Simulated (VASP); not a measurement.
# Gap, carriers and strain in CdCl2 (P-1), part 6 of 11

Wanted: where the band edges of CdCl2 lie, how heavy the carriers are and how strain moves the gap. The start is a computed cell from the Materials Project.

VASP 6.6.1, plane waves and PAW; the level of theory is named at each step.

So far, least gap on mesh and path (eV): 3.40 in steps 3, 5 and 8.

## Step 9: Strained cell, atoms relaxed, strain hydrostatic -0.5 %

Level of this step: LDA; plane waves and PAW (Cd, Cl) (VASP).

Strain can move atoms inside the cell where symmetry leaves them free, so a relaxation comes before the gap is read.

INCAR

```
SYSTEM = CdCl2
PREC = Accurate
ENCUT = 400
EDIFF = 1E-06
NELM = 100
ISMEAR = 0
SIGMA = 0.02
LREAL = .FALSE.
ALGO = Normal
GGA = CA
NBANDS = 19
LORBIT = 11
LWAVE = .FALSE.
LCHARG = .FALSE.
KPAR = 4
IBRION = 2
NSW = 30
ISIF = 2
EDIFFG = -0.003
```

POSCAR

```
CdCl2
1.0
    3.8383299100      0.0000000000      0.0000000000
    1.9065991000      3.3316331250      0.0000000000
    0.6414506300      0.4687405200      6.1346257350
Cd Cl
1 2
Direct
    0.5000000000      0.5000000000      0.0000000000
    0.8119801272      0.8019492621      0.2241240807
    0.1880198728      0.1980507379      0.7758759193
```

KPOINTS

```
Automatic mesh
0
Gamma
8 8 6
0 0 0
```

PAW data sets: Cd and Cl (LDA family, release 64).

Run with:

```sh
> mpirun -np 4 vasp_std
```

The program printed:

```text
[... set-up lines as in an earlier step ...]
 entering main loop
       N       E                     dE             d eps       ncg     rms          rms(c)
DAV:   1     0.156720064306E+03    0.15672E+03   -0.11074E+04  7504   0.100E+03
DAV:   2    -0.425428386633E+00   -0.15715E+03   -0.15298E+03  9070   0.267E+02
DAV:   3    -0.969291102004E+01   -0.92675E+01   -0.92383E+01  8758   0.669E+01
DAV:   4    -0.978848317762E+01   -0.95572E-01   -0.95539E-01  9631   0.710E+00
DAV:   5    -0.978981595554E+01   -0.13328E-02   -0.13327E-02  9310   0.794E-01    0.896E+00
DAV:   6    -0.925858914060E+01    0.53123E+00   -0.88306E-01  9540   0.135E+01    0.719E+00
DAV:   7    -0.920962774732E+01    0.48961E-01   -0.30925E-01  8899   0.438E+00    0.303E+00
DAV:   8    -0.920355470963E+01    0.60730E-02   -0.69966E-02  8557   0.312E+00    0.559E-01
DAV:   9    -0.920256441889E+01    0.99029E-03   -0.69472E-03  8972   0.123E+00    0.214E-01
DAV:  10    -0.920254320172E+01    0.21217E-04   -0.58600E-04  9583   0.166E-01    0.361E-02
DAV:  11    -0.920252730848E+01    0.15893E-04   -0.11976E-04  8375   0.143E-01    0.245E-02
DAV:  12    -0.920253146756E+01   -0.41591E-05   -0.15832E-05  8120   0.304E-02    0.571E-03
DAV:  13    -0.920253145717E+01    0.10396E-07   -0.13245E-06  6487   0.152E-02
   1 F= -.92025315E+01 E0= -.92025315E+01  d E =-.920253E+01
 curvature:   0.00 expect dE= 0.000E+00 dE for cont linesearch  0.000E+00
 trial: gam= 0.00000 g(F)=  0.110E-02 g(S)=  0.000E+00 ort = 0.000E+00 (trialstep = 0.100E+01)
 search vector abs. value=  0.110E-02
 bond charge predicted
       N       E                     dE             d eps       ncg     rms          rms(c)
DAV:   1    -0.920315380940E+01   -0.62234E-03   -0.96855E-02  7454   0.147E+00    0.171E-01
DAV:   2    -0.920347791944E+01   -0.32411E-03   -0.35977E-03  9007   0.362E-01    0.558E-02
DAV:   3    -0.920346723633E+01    0.10683E-04   -0.30682E-05  9510   0.398E-02    0.369E-02
DAV:   4    -0.920346365253E+01    0.35838E-05   -0.35573E-05  8273   0.325E-02    0.102E-02
DAV:   5    -0.920346364572E+01    0.68071E-08   -0.54599E-06  7985   0.137E-02
   2 F= -.92034636E+01 E0= -.92034636E+01  d E =-.932189E-03
[...]
3 F= -.92043587E+01 E0= -.92043587E+01  d E =-.182725E-02
 curvature:  -1.63 expect dE=-0.155E-05 dE for cont linesearch -0.584E-06
 ZBRENT: extrapolating
 opt :   3.3246  next Energy=    -9.204359 (dE=-0.183E-02)
 bond charge predicted
       N       E                     dE             d eps       ncg     rms          rms(c)
DAV:   1    -0.920435789265E+01    0.13265E-05   -0.45985E-04  7508   0.101E-01    0.120E-02
DAV:   2    -0.920435961984E+01   -0.17272E-05   -0.18680E-05  8844   0.258E-02    0.504E-03
DAV:   3    -0.920435956536E+01    0.54479E-07   -0.14648E-07  4482   0.288E-03
   4 F= -.92043596E+01 E0= -.92043596E+01  d E =-.182811E-02
 curvature:  -1.67 expect dE=-0.109E-05 dE for cont linesearch -0.598E-07
 trial: gam=-0.00511 g(F)=  0.651E-06 g(S)=  0.000E+00 ort = 0.626E-05 (trialstep = 0.146E+01)
 search vector abs. value=  0.615E-06
 reached required accuracy - stopping structural energy minimisation
```

Wall time 37 s (4 MPI ranks of Intel Xeon 6975P-C (Granite Rapids), shared host); peak memory 1.1 GiB.

From OUTCAR (step 9):

```text
   ENCUT  =  400.0 eV  29.40 Ry    5.42 a.u.   6.26  6.26 10.09*2*pi/ulx,y,z

   NELECT =      26.0000    total number of electrons

 E-fermi :  -0.7555

 k-point     1 :       0.0000    0.0000    0.0000
  band No.  band energies     occupation
    ...
      9      -1.6024      2.00000
     10      -1.5544      2.00000
     11      -1.1684      2.00000
     12      -1.0272      2.00000
     13      -0.9539      2.00000
     14       2.5188      0.00000
     15       5.0640      0.00000
     16       8.0685      0.00000
     17       8.1686      0.00000
     18       9.0691      0.00000
    ...

  Total       -0.9303931     -0.9628566     -0.5360634      0.0248965     -0.0046716      0.0031262
  in kB      -19.0015723    -19.6645787    -10.9481107      0.5084662     -0.0954090      0.0638470
  external PRESSURE =     -16.5380872 kB  Pullay stress =       0.0000000 kB

 POSITION                                       TOTAL-FORCE (eV/Angst)
 -----------------------------------------------------------------------------------
      2.87246      1.66582      0.00000        -0.000000      0.000000      0.000000
      4.78918      2.77737      1.39202        -0.000695      0.002446      0.000527
      1.59720      1.02301      4.74261         0.000695     -0.002446     -0.000527
 -----------------------------------------------------------------------------------
    total drift:                               -0.000000      0.000000     -0.000000

  FREE ENERGIE OF THE ION-ELECTRON SYSTEM (eV)
  ---------------------------------------------------
  free  energy   TOTEN  =        -9.2043595654 eV

  energy  without entropy=       -9.2043595654  energy(sigma->0) =       -9.20435957

[... 3 parts as in an earlier step ...]

[... 14 further parts left out ...]
```

CONTCAR:

```
CdCl2
   1.00000000000000
     3.8383299100000001    0.0000000000000000    0.0000000000000000
     1.9065991000000000    3.3316331250000002    0.0000000000000000
     0.6414506300000000    0.4687405200000000    6.1346257350000002
  Cd              Cl
     1     2
Direct
     0.5000000000000000    0.5000000000000000    0.0000000000000000
     0.8115738912815876    0.8017100673574604    0.2269117226653634
     0.1884261087184124    0.1982899326425396    0.7730882773346366
```

The steps of the relaxation:

```
step  energy less that of the first step (eV)  largest force (eV/Å)
   1                                   0.0000                0.1067
   2                                  -0.0009                0.0740
   3                                  -0.0018                0.0031
   4                                  -0.0018                0.0026
```

The atoms that moved most (Å):

```
atom     dx      dy      dz  length
 Cl3  0.000  -0.001  -0.017   0.017
 Cl2  0.000   0.001   0.017   0.017
```

The relaxed structure:

```
Cd Cl
1.0
     3.83833    0.00000    0.00000
     1.90660    3.33163    0.00000
     0.64145    0.46874    6.13463
Cd Cl
1 2
Direct
  0.50000 0.50000 0.00000
  0.81157 0.80171 0.22691
  0.18843 0.19829 0.77309
```

This step gave:

| Quantity | Value |
| --- | --- |
| SCF cycles | 27 |
| bands | 19 |
| free energy (TOTEN) | -9.204 eV |
| Fermi energy | -0.7555 eV |
| pressure | -1.654 GPa |
| gap on the k-mesh | 3.421 eV |
| least direct gap on the k-mesh | 3.473 eV |

The relaxation ends 0.6 meV an atom lower, with a largest force of 0.0026 eV/Å.

## Step 10: Bands of the strained cell, strain hydrostatic -0.5 %

The gap is read at the strained, relaxed geometry.

INCAR: that of step 9 with these lines changed.

```diff
@@ -10,3 +10,3 @@
 GGA = CA
-NBANDS = 19
+NBANDS = 26
 LORBIT = 11
@@ -15,5 +15,2 @@
 KPAR = 4
-IBRION = 2
-NSW = 30
 ISIF = 2
-EDIFFG = -0.003
```

POSCAR

```
CdCl2
1.0
    3.8383299100      0.0000000000      0.0000000000
    1.9065991000      3.3316331250      0.0000000000
    0.6414506300      0.4687405200      6.1346257350
Cd Cl
1 2
Direct
    0.5000000000      0.5000000000      0.0000000000
    0.8115738913      0.8017100674      0.2269117227
    0.1884261087      0.1982899326      0.7730882773
```

KPOINTS is that of step 9.

KPOINTS_OPT

```
Line mode
16
Line-mode
Reciprocal
  0.00000000   0.00000000   0.50000000 X
  0.00000000   0.00000000   0.00000000 GAMMA

  0.00000000   0.00000000   0.00000000 GAMMA
  0.50000000   0.00000000   0.00000000 Y

  0.50000000   0.00000000   0.50000000 L
  0.00000000   0.00000000   0.00000000 GAMMA

  0.00000000   0.00000000   0.00000000 GAMMA
  0.00000000   0.50000000   0.00000000 Z

  0.00000000   0.50000000   0.50000000 N
  0.00000000   0.00000000   0.00000000 GAMMA

  0.00000000   0.00000000   0.00000000 GAMMA
  0.50000000   0.50000000   0.00000000 M

  0.50000000   0.50000000   0.50000000 R
  0.00000000   0.00000000   0.00000000 GAMMA
```

Run with:

```sh
> mpirun -np 4 vasp_std
```

The program printed:

```text
[... set-up lines as in an earlier step ...]
 entering main loop
       N       E                     dE             d eps       ncg     rms          rms(c)
DAV:   1     0.155730117318E+03    0.15573E+03   -0.10546E+04 10224   0.731E+02
DAV:   2    -0.876460073177E+00   -0.15661E+03   -0.14907E+03 12430   0.214E+02
DAV:   3    -0.971890009518E+01   -0.88424E+01   -0.88034E+01 12564   0.525E+01
DAV:   4    -0.979570752318E+01   -0.76807E-01   -0.76785E-01 12590   0.499E+00
DAV:   5    -0.979685216450E+01   -0.11446E-02   -0.11446E-02 12850   0.604E-01    0.873E+00
DAV:   6    -0.926317698981E+01    0.53368E+00   -0.64718E-01 12004   0.988E+00    0.706E+00
DAV:   7    -0.921129154641E+01    0.51885E-01   -0.21987E-01 12442   0.293E+00    0.309E+00
DAV:   8    -0.920497406779E+01    0.63175E-02   -0.49244E-02 12356   0.198E+00    0.529E-01
DAV:   9    -0.920440796454E+01    0.56610E-03   -0.43954E-03 12548   0.767E-01    0.218E-01
DAV:  10    -0.920436472293E+01    0.43242E-04   -0.36135E-04 12288   0.127E-01    0.440E-02
DAV:  11    -0.920435924232E+01    0.54806E-05   -0.11243E-04 12564   0.100E-01    0.293E-02
DAV:  12    -0.920435936678E+01   -0.12446E-06   -0.13014E-05 12098   0.243E-02    0.830E-03
DAV:  13    -0.920435951731E+01   -0.15052E-06   -0.16347E-06 11422   0.118E-02
   1 F= -.92043595E+01 E0= -.92043595E+01  d E =-.203307E-13
 Start KPOINTS_OPT (optional k-point list driver)
k-point batch [1-112\112]
       N       E                     dE             ncg
DAV:   1     0.554243135495E+04   -0.36718E+05     5840
DAV:   2    -0.122257028201E+05   -0.17768E+05     7036
DAV:   3    -0.132486523688E+05   -0.10229E+04     7070
DAV:   4    -0.132578125953E+05   -0.91602E+01     7158
DAV:   5    -0.132579487447E+05   -0.13615E+00     7302
DAV:   6    -0.132579514992E+05   -0.27545E-02     7110
DAV:   7    -0.132579515624E+05   -0.63249E-04     7216
DAV:   8    -0.132579515637E+05   -0.13100E-05     5406
DAV:   9    -0.132579515639E+05   -0.20040E-06     4456
```

The job ended after 32 s (4 MPI ranks; peak memory 1.7 GiB).

From OUTCAR (step 10):

```text
   NELECT =      26.0000    total number of electrons

 E-fermi :  -0.8083

 k-point     1 :       0.0000    0.0000    0.0000
  band No.  band energies     occupation
    ...
      9      -1.6023      2.00000
     10      -1.5543      2.00000
     11      -1.1683      2.00000
     12      -1.0271      2.00000
     13      -0.9538      2.00000
     14       2.5189      0.00000
     15       5.0640      0.00000
     16       8.0686      0.00000
     17       8.1687      0.00000
     18       9.0693      0.00000
    ...

  Total       -0.9248461     -0.9572794     -0.5308964      0.0248836     -0.0046893      0.0031191
  in kB      -18.8882851    -19.5506747    -10.8425837      0.5082012     -0.0957695      0.0637011
  external PRESSURE =     -16.4271812 kB  Pullay stress =       0.0000000 kB

 POSITION                                       TOTAL-FORCE (eV/Angst)
 -----------------------------------------------------------------------------------
      2.87246      1.66582      0.00000        -0.000000      0.000000      0.000000
      4.78918      2.77737      1.39202        -0.000699      0.002448      0.000649
      1.59720      1.02301      4.74261         0.000699     -0.002448     -0.000649
 -----------------------------------------------------------------------------------
    total drift:                                0.000000      0.000000      0.000000

  FREE ENERGIE OF THE ION-ELECTRON SYSTEM (eV)
  ---------------------------------------------------
  free  energy   TOTEN  =        -9.2043595173 eV

  energy  without entropy=       -9.2043595173  energy(sigma->0) =       -9.20435952

[... 8 parts as in an earlier step ...]

[... 9 further parts left out ...]
```

Numbers from this step:

| Item | Value |
| --- | --- |
| SCF cycles | 13 |
| bands | 26 |
| Fermi energy | -0.8083 eV |
| pressure | -1.643 GPa |
| least gap on mesh and path | 3.421 eV |
| least direct gap on mesh and path | 3.473 eV |

The electronic bands at the labelled points (eV, zero at the valence-band top; v1 is the highest filled band, c1 the lowest empty one):

```
          point     v4     v3     v2     v1    c1    c2    c3    c4
              X  -0.75  -0.67  -0.07  -0.02  4.33  5.82  8.97  8.98
0.53 of the way  -0.69  -0.63  -0.07  -0.06  3.82  5.93  8.97  9.01
              Γ  -0.65  -0.27  -0.13  -0.05  3.42  5.97  8.97  9.07
0.47 of the way  -1.12  -1.04  -0.22  -0.07  4.73  6.97  8.02  9.65
              Y  -1.65  -1.53  -0.33  -0.06  4.86  6.99  9.00  9.65
      jump to L  -1.61  -1.12  -0.19  -0.07  4.59  6.64  9.34  9.38
0.47 of the way  -1.22  -1.15  -0.18  -0.09  4.97  6.59  8.47  9.67
              Γ  -0.65  -0.27  -0.13  -0.05  3.42  5.97  8.97  9.07
0.47 of the way  -1.12  -1.04  -0.23  -0.07  4.74  6.99  8.01  9.66
              Z  -1.65  -1.51  -0.38  -0.06  4.87  7.04  9.03  9.64
      jump to N  -1.60  -1.15  -0.17  -0.05  4.58  6.60  9.35  9.36
0.53 of the way  -1.12  -1.03  -0.17  -0.08  4.82  6.68  8.15  9.63
              Γ  -0.65  -0.27  -0.13  -0.05  3.42  5.97  8.97  9.07
0.53 of the way  -1.25  -1.13  -0.11  -0.06  4.82  6.71  8.30  9.63
              M  -1.69  -1.51  -0.05  -0.02  4.66  6.66  8.61  9.53
      jump to R  -1.59  -1.13  -0.42  -0.19  4.75  7.03  8.91  9.77
0.53 of the way  -1.08  -1.00  -0.36  -0.15  4.67  7.11  8.03  9.58
              Γ  -0.65  -0.27  -0.13  -0.05  3.42  5.97  8.97  9.07
```

Of the projections kept (Cd, Cl), the largest for each band there; the rest of the weight can lie on other orbitals:

```
point       v4       v3       v2       v1       c1       c2       c3       c4
    X  Cl 0.97  Cl 0.97  Cl 0.85  Cl 0.85  Cl 0.54  Cd 0.57  Cd 0.94  Cd 0.93
    Γ  Cl 0.97  Cl 0.99  Cl 0.85  Cl 0.85  Cd 0.51  Cd 0.70  Cd 0.92  Cd 0.93
    Y  Cl 0.93  Cl 0.95  Cl 0.88  Cl 0.87  Cd 0.63  Cd 0.57  Cd 0.55  Cd 0.66
    L  Cl 0.93  Cl 0.95  Cl 0.88  Cl 0.88  Cd 0.64  Cd 0.52  Cd 0.78  Cd 0.83
    Γ  Cl 0.97  Cl 0.99  Cl 0.85  Cl 0.85  Cd 0.51  Cd 0.70  Cd 0.92  Cd 0.93
    Z  Cl 0.93  Cl 0.95  Cl 0.88  Cl 0.87  Cd 0.63  Cd 0.57  Cd 0.55  Cd 0.68
```

Between step 8 and this run (strain hydrostatic -0.5 %) the value for the least gap on mesh and path moves from 3.40 eV to 3.42 eV.

## Step 11: Strained cell, atoms relaxed, strain hydrostatic 0.5 %

INCAR: that of step 10 with these lines changed.

```diff
@@ -10,3 +10,3 @@
 GGA = CA
-NBANDS = 26
+NBANDS = 19
 LORBIT = 11
@@ -15,2 +15,5 @@
 KPAR = 4
+IBRION = 2
+NSW = 30
 ISIF = 2
+EDIFFG = -0.003
```

POSCAR

```
CdCl2
1.0
    3.8769060900      0.0000000000      0.0000000000
    1.9257609000      3.3651168750      0.0000000000
    0.6478973700      0.4734514800      6.1962802650
Cd Cl
1 2
Direct
    0.5000000000      0.5000000000      0.0000000000
    0.8119801272      0.8019492621      0.2241240807
    0.1880198728      0.1980507379      0.7758759193
```

KPOINTS is that of step 10.

Run with:

```sh
> mpirun -np 4 vasp_std
```

The program printed:

```text
[... set-up lines as in an earlier step ...]
 entering main loop
       N       E                     dE             d eps       ncg     rms          rms(c)
DAV:   1     0.156149144688E+03    0.15615E+03   -0.10953E+04  7480   0.994E+02
DAV:   2    -0.288314285593E+00   -0.15644E+03   -0.15169E+03  9071   0.266E+02
DAV:   3    -0.968720716519E+01   -0.93989E+01   -0.93690E+01  8685   0.668E+01
DAV:   4    -0.978624189994E+01   -0.99035E-01   -0.99001E-01  9512   0.720E+00
[...]
DAV:  11    -0.917963072998E+01    0.13510E-04   -0.10631E-04  8285   0.127E-01    0.235E-02
DAV:  12    -0.917963561980E+01   -0.48898E-05   -0.16485E-05  8062   0.313E-02    0.485E-03
DAV:  13    -0.917963562226E+01   -0.24675E-08   -0.12133E-06  5673   0.145E-02
   1 F= -.91796356E+01 E0= -.91796356E+01  d E =-.917964E+01
[...]
2 F= -.91805371E+01 E0= -.91805371E+01  d E =-.901470E-03
[...]
3 F= -.91814510E+01 E0= -.91814510E+01  d E =-.181535E-02
[...]
4 F= -.91815032E+01 E0= -.91815032E+01  d E =-.186756E-02
[...]
reached required accuracy - stopping structural energy minimisation
```

Elapsed: 45 s, on 4 MPI ranks; peak memory 1.1 GiB.

OUTCAR, selected parts (step 11):

```text
  Total       -1.2524702     -1.2875668     -0.5455428      0.0270218     -0.0016850      0.0021620
  in kB      -24.8234129    -25.5190134    -10.8124204      0.5355599     -0.0333969      0.0428497
  external PRESSURE =     -20.3849489 kB  Pullay stress =       0.0000000 kB

 POSITION                                       TOTAL-FORCE (eV/Angst)
 -----------------------------------------------------------------------------------
      2.90133      1.68256      0.00000        -0.000000     -0.000000      0.000000
      4.83704      2.80503      1.37080        -0.001806      0.000780      0.000978
      1.61352      1.03354      4.82548         0.001806     -0.000780     -0.000978
 -----------------------------------------------------------------------------------
    total drift:                                0.000000      0.000000     -0.000000

  FREE ENERGIE OF THE ION-ELECTRON SYSTEM (eV)
  ---------------------------------------------------
  free  energy   TOTEN  =        -9.1815031854 eV

  energy  without entropy=       -9.1815031854  energy(sigma->0) =       -9.18150319

[... 2 parts as in an earlier step ...]

[... 2 further parts left out ...]
[key lines of the parts left out:]
E-fermi :  -0.9738
```

The steps of the relaxation:

```
step  energy less that of the first step (eV)  largest force (eV/Å)
   1                                   0.0000                0.1040
   2                                  -0.0009                0.0746
   3                                  -0.0018                0.0178
   4                                  -0.0019                0.0022
```

The atoms that moved most (Å):

```
atom     dx     dy      dz  length
 Cl3  0.000  0.000   0.018   0.018
 Cl2  0.000  0.000  -0.018   0.018
```

The relaxed structure:

```xyz
3
Lattice="3.8769 0.0000 0.0000 1.9258 3.3651 0.0000 0.6479 0.4735 6.1963" Properties=species:S:1:pos:R:3 pbc="T T T"
Cd    2.9013    1.6826    0.0000
Cl    4.8370    2.8050    1.3708
Cl    1.6135    1.0335    4.8255
```

The relaxation ends 0.6 meV an atom lower, with a largest force of 0.0022 eV/Å.

(Part 6 of 11 ends here.)

[Lines on the potential files, build, host, timing and source positions are cut from VASP's logs without a mark.]

[Logs are printed without paths, hosts, clocks, repeated set-up lines and the standing remarks that a program may print on its own settings, such as how far it seeks lower states.]

[Hosts, paths, dates, database ids (printed as entryN), source tags and the programs' standing remarks are cut or masked in the printed files.]

[In band tables of VASP the shares of atoms and orbitals are scaled to a sum of 1 inside the atoms' spheres.]

[Gaps and slopes under strain along one axis are those of the sampled path and mesh points; where strain splits equal valleys, another of them can be the edge.]
